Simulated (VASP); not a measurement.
# ZnNi (Pm-3m) in VASP: single point with r2SCAN

Aim: the single point of ZnNi with r2SCAN.

Program: VASP 6.6.1. These are calculated values, not measurements. Logs are shortened: lines on timing, memory, paths and dates and some standing lists are left out, and cuts for length are marked.

## 1. The cell of the first run

The structure is cubic, space group Pm-3m (No. 221). The conventional cell has a = 2.763 Å, b = 2.763 Å, c = 2.763 Å, α = 90.00°, β = 90.00°, γ = 90.00°. Within 3.2 Å of Zn (site symmetry m-3m) lie 8 Ni at 2.39 Å and 6 Zn at 2.76 Å. Within 3.2 Å of Ni (site symmetry m-3m) lie 8 Zn at 2.39 Å and 6 Ni at 2.76 Å.

## 2. Single point, r2SCAN, collinear spin, ferromagnetic start (strain -0.050 along x and y, -0.050 along z)

Input file POSCAR:

```
ZnNi
1.0
    2.7628850000      0.0000000000      0.0000000000
    0.0000000000      2.7628850000      0.0000000000
    0.0000000000      0.0000000000      2.7628850000
Zn Ni
1 1
Direct
    0.5000000000      0.5000000000      0.5000000000
    0.0000000000      0.0000000000      0.0000000000
```

Input file INCAR.step1:

```
SYSTEM = ZnNi
PREC = Accurate
ENCUT = 520
ISMEAR = 0
SIGMA = 0.15
LREAL = .False.
LASPH = .True.
NELM = 150
ISPIN = 2
MAGMOM = 0 0.29
LMAXMIX = 4
NBANDS = 22
GGA = PE
ALGO = Normal
EDIFF = 1E-4
LWAVE = .True.
LCHARG = .False.
```

Input file INCAR.step2:

```
SYSTEM = ZnNi
PREC = Accurate
ENCUT = 520
EDIFF = 1E-6
ISMEAR = 0
SIGMA = 0.15
LREAL = .False.
LASPH = .True.
NELM = 150
ALGO = Normal
ISIF = 2
LWAVE = .False.
LCHARG = .True.
ISPIN = 2
MAGMOM = 0 0.29
LORBIT = 11
LMAXMIX = 4
METAGGA = R2SCAN
LMIXTAU = .True.
LELF = .True.
LVHAR = .True.
NBANDS = 22
ISTART = 1
```

Input file KPOINTS:

```
regular mesh
0
Gamma
  16 16 16
  0 0 0
```

Potentials or basis: VASP PAW PBE potentials, release 64 (Zn, Ni).

The run is started by

```bash
> cat potpaw_PBE.64/Zn/POTCAR potpaw_PBE.64/Ni/POTCAR > POTCAR
> cp INCAR.step1 INCAR
> mpirun -np 1 vasp_std > vasp.out
> cp INCAR.step2 INCAR
> mpirun -np 1 vasp_std > vasp.out
```

OUTCAR:

```text
SYSTEM = ZnNi
   PREC = Accurate
   ENCUT = 520
   EDIFF = 1E-6
   ISMEAR = 0
   LREAL = .False.
   LASPH = .True.
   NELM = 150
   ISIF = 2
   ISPIN = 2
   LORBIT = 11
   METAGGA = R2SCAN
   ISTART = 1

 ion  position               nearest neighbor table
   1  0.500  0.500  0.500-   2 2.39   2 2.39   2 2.39   2 2.39   2 2.39   2 2.39   2 2.39   2 2.39

   2  0.000  0.000  0.000-   1 2.39   1 2.39   1 2.39   1 2.39   1 2.39   1 2.39   1 2.39   1 2.39

  LATTYP: Found a simple cubic cell.
 ALAT       =     2.7628850000

  Lattice vectors:

 A1 = (   2.7628850000,   0.0000000000,   0.0000000000)
 A2 = (   0.0000000000,   2.7628850000,   0.0000000000)
 A3 = (   0.0000000000,   0.0000000000,   2.7628850000)

Analysis of symmetry for initial positions (statically):
=====================================================================
 Subroutine PRICEL returns:
 Original cell was already a primitive cell.

 Routine SETGRP: Setting up the symmetry group for a
 simple cubic supercell.

 Subroutine GETGRP returns: Found 48 space group operations
 (whereof 48 operations were pure point group operations)
 out of a pool of 48 trial point group operations.

The static configuration has the point symmetry O_h .

Analysis of symmetry for dynamics (positions and initial velocities):
=====================================================================
 Subroutine PRICEL returns:
 Original cell was already a primitive cell.

 Routine SETGRP: Setting up the symmetry group for a
 simple cubic supercell.

 Subroutine GETGRP returns: Found 48 space group operations
 (whereof 48 operations were pure point group operations)
 out of a pool of 48 trial point group operations.

The dynamic configuration has the point symmetry O_h .

Analysis of structural, dynamic, and magnetic symmetry:
=====================================================================
 Subroutine PRICEL returns:
 Original cell was already a primitive cell.

 Routine SETGRP: Setting up the symmetry group for a
 simple cubic supercell.

 Subroutine GETGRP returns: Found 48 space group operations
 (whereof 48 operations were pure point group operations)
 out of a pool of 48 trial point group operations.

The overall configuration has the point symmetry O_h .

 Subroutine INISYM returns: Found 48 space group operations
 (whereof 48 operations are pure point group operations),
 and found     1 'primitive' translations

----------------------------------------------------------------------------------------

                                     Primitive cell

  volume of cell :      21.0906

  direct lattice vectors                    reciprocal lattice vectors
     2.762885000  0.000000000  0.000000000     0.361940508  0.000000000  0.000000000
     0.000000000  2.762885000  0.000000000     0.000000000  0.361940508  0.000000000
     0.000000000  0.000000000  2.762885000     0.000000000  0.000000000  0.361940508

  length of vectors
     2.762885000  2.762885000  2.762885000     0.361940508  0.361940508  0.361940508

  position of ions in fractional coordinates (direct lattice)
     0.500000000  0.500000000  0.500000000
     0.000000000  0.000000000  0.000000000

  ion indices of the primitive-cell ions
   primitive index   ion index
                 1           1
                 2           2

----------------------------------------------------------------------------------------

 KPOINTS: regular mesh

Automatic generation of k-mesh.
 Grid dimensions read from file:
 generate k-points for:   16   16   16

 Generating k-lattice:

  Cartesian coordinates                     Fractional coordinates (reciprocal lattice)
     0.022621282  0.000000000  0.000000000     0.062500000  0.000000000  0.000000000
     0.000000000  0.022621282  0.000000000     0.000000000  0.062500000  0.000000000
     0.000000000  0.000000000  0.022621282     0.000000000  0.000000000  0.062500000

  Length of vectors
     0.022621282  0.022621282  0.022621282

  Shift w.r.t. Gamma in fractional coordinates (k-lattice)
     0.000000000  0.000000000  0.000000000

 Subroutine IBZKPT returns following result:
 ===========================================

 Found    165 irreducible k-points:

 Following reciprocal coordinates:
            Coordinates               Weight
  0.000000  0.000000  0.000000      1.000000
  0.062500  0.000000  0.000000      6.000000
  0.125000  0.000000  0.000000      6.000000
  0.187500  0.000000  0.000000      6.000000
  0.250000  0.000000  0.000000      6.000000
  0.312500  0.000000  0.000000      6.000000
[... 16 lines left out ...]
  0.437500  0.125000  0.000000     24.000000
  0.500000  0.125000  0.000000     12.000000
 [... further k-points ...]
   k-points           NKPTS =    165   k-points in BZ     NKDIM =    165   number of bands    NBANDS=     22
   number of dos      NEDOS =    301   number of ions     NIONS =      2
   total plane-waves  NPLWV =  13824
   dimension x,y,z NGX =    24 NGY =   24 NGZ =   24
   dimension x,y,z NGXF=    48 NGYF=   48 NGZF=   48
   ions per type =               1   1
   NGX,Y,Z   is equivalent  to a cutoff of  14.44, 14.44, 14.44 a.u.
   NGXF,Y,Z  is equivalent  to a cutoff of  28.88, 28.88, 28.88 a.u.
 SYSTEM =  ZnNi
   PREC   = accura    normal or accurate (medium, high low for compatibility)
   ISTART =      1    job   : 0-new  1-cont  2-samecut
   ICHARG =      0    charge: 1-file 2-atom 10-const
   ISPIN  =      2    spin polarized calculation?
   LNONCOLLINEAR =      F non collinear calculations
   LSORBIT =      F    spin-orbit coupling
   LASPH  =      T    aspherical Exc in radial PAW
   ENCUT  =  520.0 eV  38.22 Ry    6.18 a.u.   5.14  5.14  5.14*2*pi/ulx,y,z
   NELM   =    150;   NELMIN=  2; NELMDL=  0     # of ELM steps
   EDIFF  = 0.1E-05   stopping-criterion for ELM
   LREAL  =      F    real-space projection
   EDIFFG = 0.1E-04   stopping-criterion for IOM
   NSW    =      0    number of steps for IOM
   IBRION =     -1    ionic relax: 0-MD 1-quasi-New 2-CG
   NFREE  =      0    steps in history (QN), initial steepest desc. (CG)
   ISIF   =      2    stress and relaxation
   ISYM   =      2    0-nonsym 1-usesym 2-fastsym
   POTIM  = 0.5000    time-step for ionic-motion
   TEBEG  =    0.0;   TEEND  =   0.0 temperature during run
   PSTRESS=    0.0 pullay stress
   NELECT =      22.0000    total number of electrons
   NUPDOWN=      -1.0000    fix difference up-down
   EMIN   =  10.00;   EMAX   =-10.00  energy-range for DOS
   EFERMI =   0.00;   METHOD = LEGACY
   ISMEAR =     0;   SIGMA  =   0.15  broadening in eV -4-tet -1-fermi 0-gaus
   EFERMI_NEDOS =   21; number of points for ismear=-14 and -15
   IALGO  =     38    algorithm
   IMIX   =      4    mixing-type and parameters
     AMIX     =   0.40;   BMIX     =  1.00
     AMIX_MAG =   1.60;   BMIX_MAG =  1.00
  volume/ion in A,a.u.               =      10.55        71.16
  Fermi-wavevector in a.u.,A,eV,Ry     =   1.660299  3.137510 37.505712  2.756592
  Thomas-Fermi vector in A             =   2.747559
   LORBIT       =     11    0 simple, 1 ext, 2 COOP (PROOUT), +10 PAW based schemes
   METAGGA = R2SCAN    functional components
   LHFCALC =     F    Hartree Fock is set to
   AEXX    =    0.0000 exact exchange contribution
   IVDW    =     0    specifies the selected vdW correction
   LEPSILON=     F    determine dielectric tensor
   LRPA    =     F    only Hartree local field effects (RPA)
 spin polarized calculation
 Gauss-broadening in eV      SIGMA  =   0.15
  energy-cutoff  :      520.00
  volume of cell :       21.09
 maximum number of plane-waves:       587
 NGX is ok and might be reduce to    24
   NGX = 11   NGY = 11   NGZ = 11

 number of electron      22.0000001 magnetization      -0.0024240

 Free energy of the ion-electron system (eV)
  ---------------------------------------------------
  ext. energy  EPLUGINS =         0.00000000
  ---------------------------------------------------
  free energy    TOTEN  =       -21.21811302 eV

  energy without entropy =      -21.20543242  energy(sigma->0) =      -21.21177272

 E-fermi :   7.4631     XC(G=0): -14.7768

 val. band max:        7.4573653480   @ k =   0.4375   0.0625   0.0625
 cond. band min:       7.4667371040   @ k =   0.4375   0.1250   0.0000
 fundamental gap:      0.0093717560
 Fermi energy:         7.4631228158

 spin component 1

 k-point     1 :       0.0000    0.0000    0.0000
  band No.  band energies     occupation
      1      -4.1579      1.00000
      2      -1.0394      1.00000
      3      -1.0394      1.00000
      4       0.0730      1.00000
      5       0.0730      1.00000
      6       0.0730      1.00000
[... 14 lines left out ...]
     21      38.9302      0.00000
     22      38.9303      0.00000
[... 552 lines left out ...]
  band No.  band energies     occupation
      1      -0.9844      1.00000
      2      -0.5831      1.00000
      3      -0.4688      1.00000
      4      -0.1840      1.00000
      5       0.1130      1.00000
      6       1.4335      1.00000
[... 14 lines left out ...]
     21      37.7588      0.00000
     22      39.5230      0.00000

 [... further k-points ...]

 spin component 2

 k-point     1 :       0.0000    0.0000    0.0000
  band No.  band energies     occupation
      1      -4.1577      1.00000
      2      -1.0395      1.00000
      3      -1.0395      1.00000
      4       0.0731      1.00000
      5       0.0731      1.00000
      6       0.0731      1.00000
[... 14 lines left out ...]
     21      38.9301      0.00000
     22      38.9302      0.00000
[... 552 lines left out ...]
  band No.  band energies     occupation
      1      -0.9843      1.00000
      2      -0.5830      1.00000
      3      -0.4688      1.00000
      4      -0.1839      1.00000
      5       0.1130      1.00000
      6       1.4330      1.00000
[... 14 lines left out ...]
     21      37.7584      0.00000
     22      39.5219      0.00000

 [... further k-points ...]

------------------------ aborting loop because EDIFF is reached ----------------------------------------

  FORCE on cell =-STRESS in cart. coord.  units (eV):
  Direction    XX          YY          ZZ          XY          YZ          ZX
  --------------------------------------------------------------------------------------
  -------------------------------------------------------------------------------------
  Total        2.7415826      2.7415826      2.7415826     -0.0000000     -0.0000000     -0.0000000
  in kB      208.2684517    208.2684517    208.2684517     -0.0000000     -0.0000000     -0.0000000
  external PRESSURE =     208.2684517 kB  Pullay stress =       0.0000000 kB

 VOLUME and BASIS-vectors are now :
 -----------------------------------------------------------------------------
  energy-cutoff  :      520.00
  volume of cell :       21.09
      direct lattice vectors                 reciprocal lattice vectors
     2.762885000  0.000000000  0.000000000     0.361940508  0.000000000  0.000000000
     0.000000000  2.762885000  0.000000000     0.000000000  0.361940508  0.000000000
     0.000000000  0.000000000  2.762885000     0.000000000  0.000000000  0.361940508

 POSITION                                       TOTAL-FORCE (eV/Angst)
 -----------------------------------------------------------------------------------
      1.38144      1.38144      1.38144         0.000000      0.000000      0.000000
      0.00000      0.00000      0.00000         0.000000      0.000000      0.000000
 -----------------------------------------------------------------------------------
    total drift:                                0.000000      0.000000     -0.000000

  FREE ENERGIE OF THE ION-ELECTRON SYSTEM (eV)
  ---------------------------------------------------
  free  energy   TOTEN  =       -21.2181130247 eV

  energy  without entropy=      -21.2054324222  energy(sigma->0) =      -21.21177272

 total charge

# of ion       s       p       d       tot
------------------------------------------
    1        0.641   0.681   9.790  11.112
    2        0.482   0.552   8.517   9.551
--------------------------------------------------
tot          1.123   1.234  18.306  20.663

 magnetization (x)

# of ion       s       p       d       tot
------------------------------------------
    1        0.000  -0.000   0.000   0.000
    2       -0.000   0.000  -0.002  -0.003
--------------------------------------------------
tot         -0.000  -0.000  -0.002  -0.003
```

Wall time 2.3 min (1 thread of Intel Xeon 6975P-C (Granite Rapids), shared host); peak memory 0.24 GiB.

Results:

```
Free energy                                           : -21.2181 eV
Pressure                                              : 20.8 GPa
Band gap on the k mesh                                : zero (filled and empty bands overlap)
Net moment                                            : 0.00 μB per cell
Valence electrons inside the program's atomic spheres : Zn 11.11; Ni 9.55
```

Levels at points of the mesh, in eV from the Fermi level:
Spin up:
| k point | band 7 | band 8 | band 9 | band 10 | band 11 | band 12 | band 13 | band 14 | band 15 | band 16 |
| --- | --- | --- | --- | --- | --- | --- | --- | --- | --- | --- |
| (0.00, 0.00, 0.00) | -2.65 | -2.65 | -1.19 | -1.19 | -1.19 | 8.27 | 8.27 | 8.27 | 13.93 | 13.93 |
| (0.50, 0.00, 0.00) | -5.08 | -2.88 | -2.17 | -2.17 | -1.31 | -0.14 | 15.13 | 15.13 | 15.58 | 15.88 |
| (0.50, 0.50, 0.00) | -2.32 | -1.88 | -1.88 | -1.47 | -1.47 | -0.75 | 4.36 | 4.69 | 17.57 | 18.65 |
| (0.50, 0.50, 0.50) | -4.04 | -4.04 | -0.71 | -0.71 | 5.96 | 5.96 | 5.96 | 6.39 | 6.71 | 6.71 |
Spin down:
```csv
k point,band 8,band 9,band 10,band 11,band 12,band 13,band 14,band 15
"(0.00, 0.00, 0.00)",-2.65,-1.20,-1.20,-1.20,8.27,8.27,8.27,13.93
"(0.50, 0.00, 0.00)",-2.88,-2.17,-2.17,-1.32,-0.15,15.13,15.13,15.58
"(0.50, 0.50, 0.00)",-1.88,-1.88,-1.47,-1.47,-0.76,4.35,4.68,17.57
"(0.50, 0.50, 0.50)",-4.04,-0.72,-0.72,5.96,5.96,5.96,6.39,6.70
```

Caveat: the cell differs from its parent crystal (strain -0.050 along x and y, -0.050 along z); the cell stands under pressure; the PAW data sets were made with another functional, which shifts forces and pressure a little.
